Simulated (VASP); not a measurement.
```
CELL_PARAMETERS angstrom
      0.00000     2.26717     2.26717
      2.26717     0.00000     2.26717
      2.26717     2.26717     0.00000
ATOMIC_POSITIONS crystal
  Hf 0.00000 0.00000 0.00000
  N  0.50000 0.50000 0.50000
```

All values below come from PBE GGA, VASP's PBE PAW potentials (set 64) (plane waves; VASP). Numerical set-up: 650 eV cut-off, 13×13×13 Γ-centred mesh, first-order Methfessel-Paxton smearing of 0.10 eV, potentials Hf_pv N.

Finite-difference elastic constants of metals are sensitive to mesh and smearing; shear constants can be off by tens of GPa.

Give the elastic stiffness tensor with the ions relaxed (GPa, in the frame of the cell).

```csv
,xx,yy,zz,yz,xz,xy
xx,594,110,110,0.0,0.0,0.0
yy,110,594,110,0.0,0.0,0.0
zz,110,110,594,0.0,0.0,0.0
yz,0.0,0.0,0.0,123,0.0,0.0
xz,0.0,0.0,0.0,0.0,123,0.0
xy,0.0,0.0,0.0,0.0,0.0,123
```

What does the run give for the Hill bulk modulus, Hill shear modulus, Young's modulus, Poisson's ratio?

```yaml
hill_bulk_modulus: 2710 kbar
hill_shear_modulus: 162 GPa
Young's modulus: 405 GPa
Poisson's ratio: 0.251
```

Measured: C11 679 GPa (computed value off by -12.5 %), C12 119 GPa (computed value off by -7.6 %), C44 150 GPa (computed value off by -17.9 %), as given by Zhigang Wu et al., Physical Review B (2005), arXiv:cond-mat/0412374. The calculation is for a static lattice, while the measured C11, C12, C44 hold thermal and zero-point effects, which are part of the difference.

The compound is HfN in the rock salt structure. It was relaxed first. The electron count is odd and the run is not spin-polarised, which forces a metal.
